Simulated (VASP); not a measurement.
# PW with PBEsol: from relaxation to properties, part 2 of 2

Aim: relax PW with PBEsol, compute its properties on that cell and hold them against experiment. The start is a cell from a database of measured crystal structures.

VASP 6.6.1; PBEsol; plane waves and PAW (P, W).

So far. Step 4 (Density, ELF and potential (PBEsol)): In this run the pressure is 0.00 GPa, small enough to go on. Step 5 (Bands along the symmetry lines (PBEsol)): There is no gap at this level. The relaxed cell has a, b, c = 5.682, 3.220, 6.224 Å (conventional setting).

### Step 6. Total and projected DOS (PBEsol) (continued)

The density of states has structure finer than the step of the table below, so its rows give means over 0.5 eV, whole bins alone (the curve runs from -12.0 to 2.93 eV). Peaks (eV: height): total -11.31: 8.12, -4.63: 8.38, -3.82: 8.71, 2.19: 9.17; W d -3.82: 4.21, -2.49: 4.17, 0.46: 5.11, 2.19: 6.29; P p -7.10: 1.39, -4.63: 1.85, -3.82: 1.53, -3.42: 1.29; W p -11.31: 0.495, -4.63: 0.568, -3.42: 0.843, -3.02: 0.658; W s -11.38: 0.343, -7.10: 0.766, -6.56: 0.476, 2.26: 0.338.

States under -12.0 eV and over 2.9 eV are left out. Density of states against energy, zero at the Fermi level; means over each step; values in states/eV/cell:

| energy (eV) | total | W d | P p | W p | W s | P s |
| --- | --- | --- | --- | --- | --- | --- |
| -11.5 | 4.88 | 0.684 | 0.0646 | 0.279 | 0.273 | 2.28 |
| -11.0 | 2.37 | 0.310 | 0.0291 | 0.183 | 0.0520 | 1.15 |
| -10.5 | 0 | 0 | 0 | 0 | 0 | 0 |
| -10.0 | 0 | 0 | 0 | 0 | 0 | 0 |
| -9.5 | 0 | 0 | 0 | 0 | 0 | 0 |
| -9.0 | 0 | 0 | 0 | 0 | 0 | 0 |
| -8.5 | 0.221 | 0.0377 | 0.0438 | 0.00536 | 0.0594 | 0.00441 |
| -8.0 | 1.70 | 0.350 | 0.356 | 0.0622 | 0.335 | 0.0308 |
| -7.5 | 3.91 | 0.866 | 0.845 | 0.173 | 0.674 | 0.0746 |
| -7.0 | 4.50 | 1.16 | 1.03 | 0.252 | 0.534 | 0.0906 |
| -6.5 | 3.37 | 0.976 | 0.758 | 0.201 | 0.332 | 0.0877 |
| -6.0 | 3.03 | 0.963 | 0.689 | 0.196 | 0.234 | 0.0564 |
| -5.5 | 4.32 | 1.52 | 0.987 | 0.276 | 0.266 | 0.0539 |
| -5.0 | 5.01 | 1.95 | 1.13 | 0.349 | 0.225 | 0.0564 |
| -4.5 | 5.99 | 2.66 | 1.28 | 0.375 | 0.170 | 0.0430 |
| -4.0 | 7.19 | 3.36 | 1.35 | 0.587 | 0.167 | 0.0746 |
| -3.5 | 6.58 | 3.02 | 1.14 | 0.707 | 0.101 | 0.0551 |
| -3.0 | 4.81 | 2.50 | 0.648 | 0.511 | 0.0489 | 0.0313 |
| -2.5 | 5.35 | 3.41 | 0.449 | 0.357 | 0.0368 | 0.0260 |
| -2.0 | 4.55 | 3.04 | 0.307 | 0.260 | 0.0427 | 0.0170 |
| -1.5 | 3.33 | 2.24 | 0.231 | 0.156 | 0.0269 | 0.0184 |
| -1.0 | 2.62 | 1.85 | 0.177 | 0.0781 | 0.0203 | 0.0117 |
| -0.5 | 3.93 | 2.77 | 0.189 | 0.147 | 0.0497 | 0.0230 |
| 0.0 | 3.11 | 2.19 | 0.157 | 0.106 | 0.0388 | 0.0324 |
| 0.5 | 5.50 | 3.88 | 0.302 | 0.163 | 0.0599 | 0.0897 |
| 1.0 | 3.78 | 2.74 | 0.225 | 0.105 | 0.0315 | 0.0564 |
| 1.5 | 3.74 | 2.76 | 0.210 | 0.0941 | 0.0408 | 0.0842 |
| 2.0 | 5.30 | 3.69 | 0.349 | 0.111 | 0.159 | 0.248 |
| 2.5 | 5.96 | 3.73 | 0.499 | 0.158 | 0.231 | 0.342 |

The finer mesh and the other smearing move the Fermi level by +0.02 eV from the 5×8×5 run, a small shift, which tests the Fermi level alone. Of the states within 0.3 eV of the Fermi level, the largest shares in the PAW spheres are W d 70 %. The rest lies in smaller channels or between the spheres.

### Step 7. Optical spectrum (PBEsol)

LOPTICS sums transitions from filled to empty bands. NBANDS is raised for it.

Input file INCAR:

```
SYSTEM = PW
PREC = Accurate
ENCUT = 400
EDIFF = 1E-06
NELM = 100
ISMEAR = 0
SIGMA = 0.05
LREAL = .FALSE.
ALGO = Normal
GGA = PS
NBANDS = 86
LASPH = .TRUE.
LORBIT = 11
LWAVE = .FALSE.
LCHARG = .FALSE.
KPAR = 4
LOPTICS = .TRUE.
NEDOS = 1500
CSHIFT = 0.1
```

Input file POSCAR:

```
PW
1.0
    5.6824651859      0.0000000000      0.0000000000
    0.0000000000      3.2196163211      0.0000000000
    0.0000000000      0.0000000000      6.2242241985
P W
4 4
Direct
    0.8191959534      0.7500000000      0.5645695826
    0.1808040466      0.2500000000      0.4354304174
    0.6808040466      0.2500000000      0.0645695826
    0.3191959534      0.7500000000      0.9354304174
    0.9869603303      0.7500000000      0.1879494890
    0.0130396697      0.2500000000      0.8120505110
    0.5130396697      0.2500000000      0.6879494890
    0.4869603303      0.7500000000      0.3120505110
```

Input file KPOINTS:

```
Automatic mesh
0
Gamma
7 12 7
0 0 0
```

The projector-augmented-wave data sets are P and W (PBE family, release 64).

On the command line:

```sh
$ mpirun -np 4 vasp_std
```

The job ended after 1.7 min (4 MPI ranks of Intel Xeon 6975P-C (Granite Rapids), shared host; peak memory 3.7 GiB; 6.8 min of CPU time).

These are independent-particle spectra without excitons or local fields, and fine structure depends on the mesh and on CSHIFT. The intraband (Drude) part is not in this spectrum.

Numbers from this step:

```yaml
bands: 86
free_energy_toten: -82.2586 eV
energy_at_zero_smearing: -82.2568 eV
fermi_energy: 9.533 eV
pressure: 0.005768 GPa
```

The imaginary dielectric function has structure finer than the step of the table below, so its rows give means over 1 eV, whole bins alone (the curve runs from 0 to 25.0 eV). Peaks (eV: height): xx 0.9: 38.4, 5.9: 17.3; yy 0.1: 60.8, 0.6: 43.5; zz 0.5: 32.8, 1.1: 34.7.

Table of imaginary dielectric function by photon energy; means over each step:

```csv
photon energy (eV),xx,yy,zz
1,35.0,30.2,29.9
2,23.4,22.2,25.3
3,14.7,15.8,20.5
4,12.9,13.7,17.2
5,14.9,13.1,13.5
6,16.2,13.3,12.7
7,15.2,12.2,13.7
8,10.2,9.90,12.2
9,6.17,7.43,7.67
10,4.92,5.30,4.82
11,3.37,3.68,3.54
12,2.49,2.63,2.49
13,2.02,2.27,1.97
14,1.52,2.02,1.57
15,1.17,1.41,1.16
16,0.830,0.990,0.816
17,0.639,0.807,0.682
18,0.503,0.647,0.586
19,0.386,0.500,0.428
20,0.332,0.408,0.327
21,0.298,0.340,0.290
22,0.281,0.299,0.274
23,0.278,0.271,0.259
24,0.253,0.249,0.249
```

Real dielectric function against photon energy:

```csv
photon energy (eV),xx,yy,zz
0,69.6,147,64.3
1,25.6,18.9,34.3
2,8.53,13.3,11.3
3,6.14,5.39,8.43
4,8.33,4.51,3.19
5,6.05,4.71,1.95
6,1.72,1.13,1.74
7,-3.01,-0.672,-0.633
8,-7.04,-3.57,-4.31
9,-4.99,-4.16,-6.60
10,-4.64,-4.13,-5.28
11,-4.31,-3.78,-4.38
12,-3.12,-2.99,-3.60
13,-2.94,-2.37,-2.83
14,-2.32,-2.20,-2.50
15,-1.98,-1.95,-2.06
16,-1.67,-1.64,-1.71
17,-1.29,-1.25,-1.30
18,-1.03,-1.11,-1.09
19,-0.806,-0.858,-0.910
20,-0.546,-0.641,-0.661
21,-0.409,-0.469,-0.440
22,-0.239,-0.303,-0.303
23,-0.177,-0.201,-0.195
24,-0.0518,-0.0535,-0.0866
```

### Step 8. Summary of results

```yaml
relaxed_volume: 14.23 Å³/atom
relaxed_conventional_cell_a_b_c: 5.682, 3.220, 6.224 Å
space_group_after_relaxing_within_0p02_a: Pnma (No. 62)
band_gap: none, a metal
dos_at_the_fermi_level: 3.42 states/eV/cell
```

With PBEsol, PW relaxes to 14.23 Å³/atom in space group Pnma (held by the symmetry of the run) and comes out as a metal. Against the listed cell the volume lies -1.1 % (a -0.6 %, b -0.6 %, c +0.1 %). Bands along the symmetry lines (PBEsol): Of the bands kept, 4 cross the Fermi level on this path. Spin-orbit coupling is left out, and with elements this heavy it would split and shift bands near the Fermi level. No search among competing phases was made, and a listed structure need not be the one stable at ambient conditions. All values are for a static lattice at zero temperature.

Computed beside measured:

```
              quantity  measured          PBEsol
lattice constant a (Å)     5.722  5.682 (-0.7 %)
lattice constant b (Å)     3.243  3.220 (-0.7 %)
lattice constant c (Å)     6.211  6.224 (+0.2 %)
```

Measured values from arxiv:2009.07849 (2020).

Verdict: The lattice constant a is off by -0.7 %: good agreement. The lattice constant b is off by -0.7 %: fair agreement. The lattice constant c is off by +0.2 %: good agreement. The grades are ours: good and fair within 0.7 and 1.5 % for the lattice constant a, 0.7 and 1.5 % for the lattice constant b and 0.8 and 2 % for the lattice constant c. Zero-point motion and thermal expansion (measured at up to 300 K) are not in the computed lattice constants.

[Lines on the potential files, build, host, timing and source positions are cut from VASP's logs without a mark.]

[Logs are printed without paths, hosts, clocks, repeated set-up lines and the standing remarks that a program may print on its own settings, such as how far it seeks lower states.]

[Hosts, paths, dates, database ids (printed as entryN), source tags and the programs' standing remarks are cut or masked in the printed files.]

[A measured line is paired with the nearest computed mode of its activity, which favours agreement.]

[In band tables of VASP the shares of atoms and orbitals are scaled to a sum of 1 inside the atoms' spheres.]
